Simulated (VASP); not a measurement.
ScF3, 4 atoms in the cell. The typed cell holds 4 atoms: a = 4.012 Å, b = 4.012 Å, c = 4.012 Å, α = 90.00°, β = 90.00°, γ = 90.00°.  The cell isn't the ideal one: atoms moved at random, drawn with an rms of 0.05 Å.

```yaml
Program: VASP 6.6.1
Task: single point
Functional: PBEsol
Potentials_or_basis: VASP PAW PBE potentials, release 64 (Sc_sv, F)
Cutoff: 520 eV
k_mesh: 7 × 7 × 7
Occupations: fermi-dirac, width 0.05 eV
Spin: no spin polarisation
Ladder: free
Further_INCAR_settings: ALGO = Normal; EDIFF = 1e-07; NBANDS = 24
```

Potentials or basis: VASP PAW PBE potentials, release 64 (Sc_sv, F).

Launch:

```console
$ cat potpaw_PBE.64/Sc_sv/POTCAR potpaw_PBE.64/F/POTCAR > POTCAR
$ mpirun -np 1 vasp_std > vasp.out
```

Hardware: 1 thread of AMD EPYC 7R43 64-Core Processor (Zen 3), with other jobs on the host.

Task: Estimate the wall time of this run.

Result: It took 4.4 min on 1 thread of AMD EPYC 7R43 64-Core Processor (Zen 3), with other jobs on the host, peak memory 0.3 GiB. Counts: scf iterations 16, k points 172.
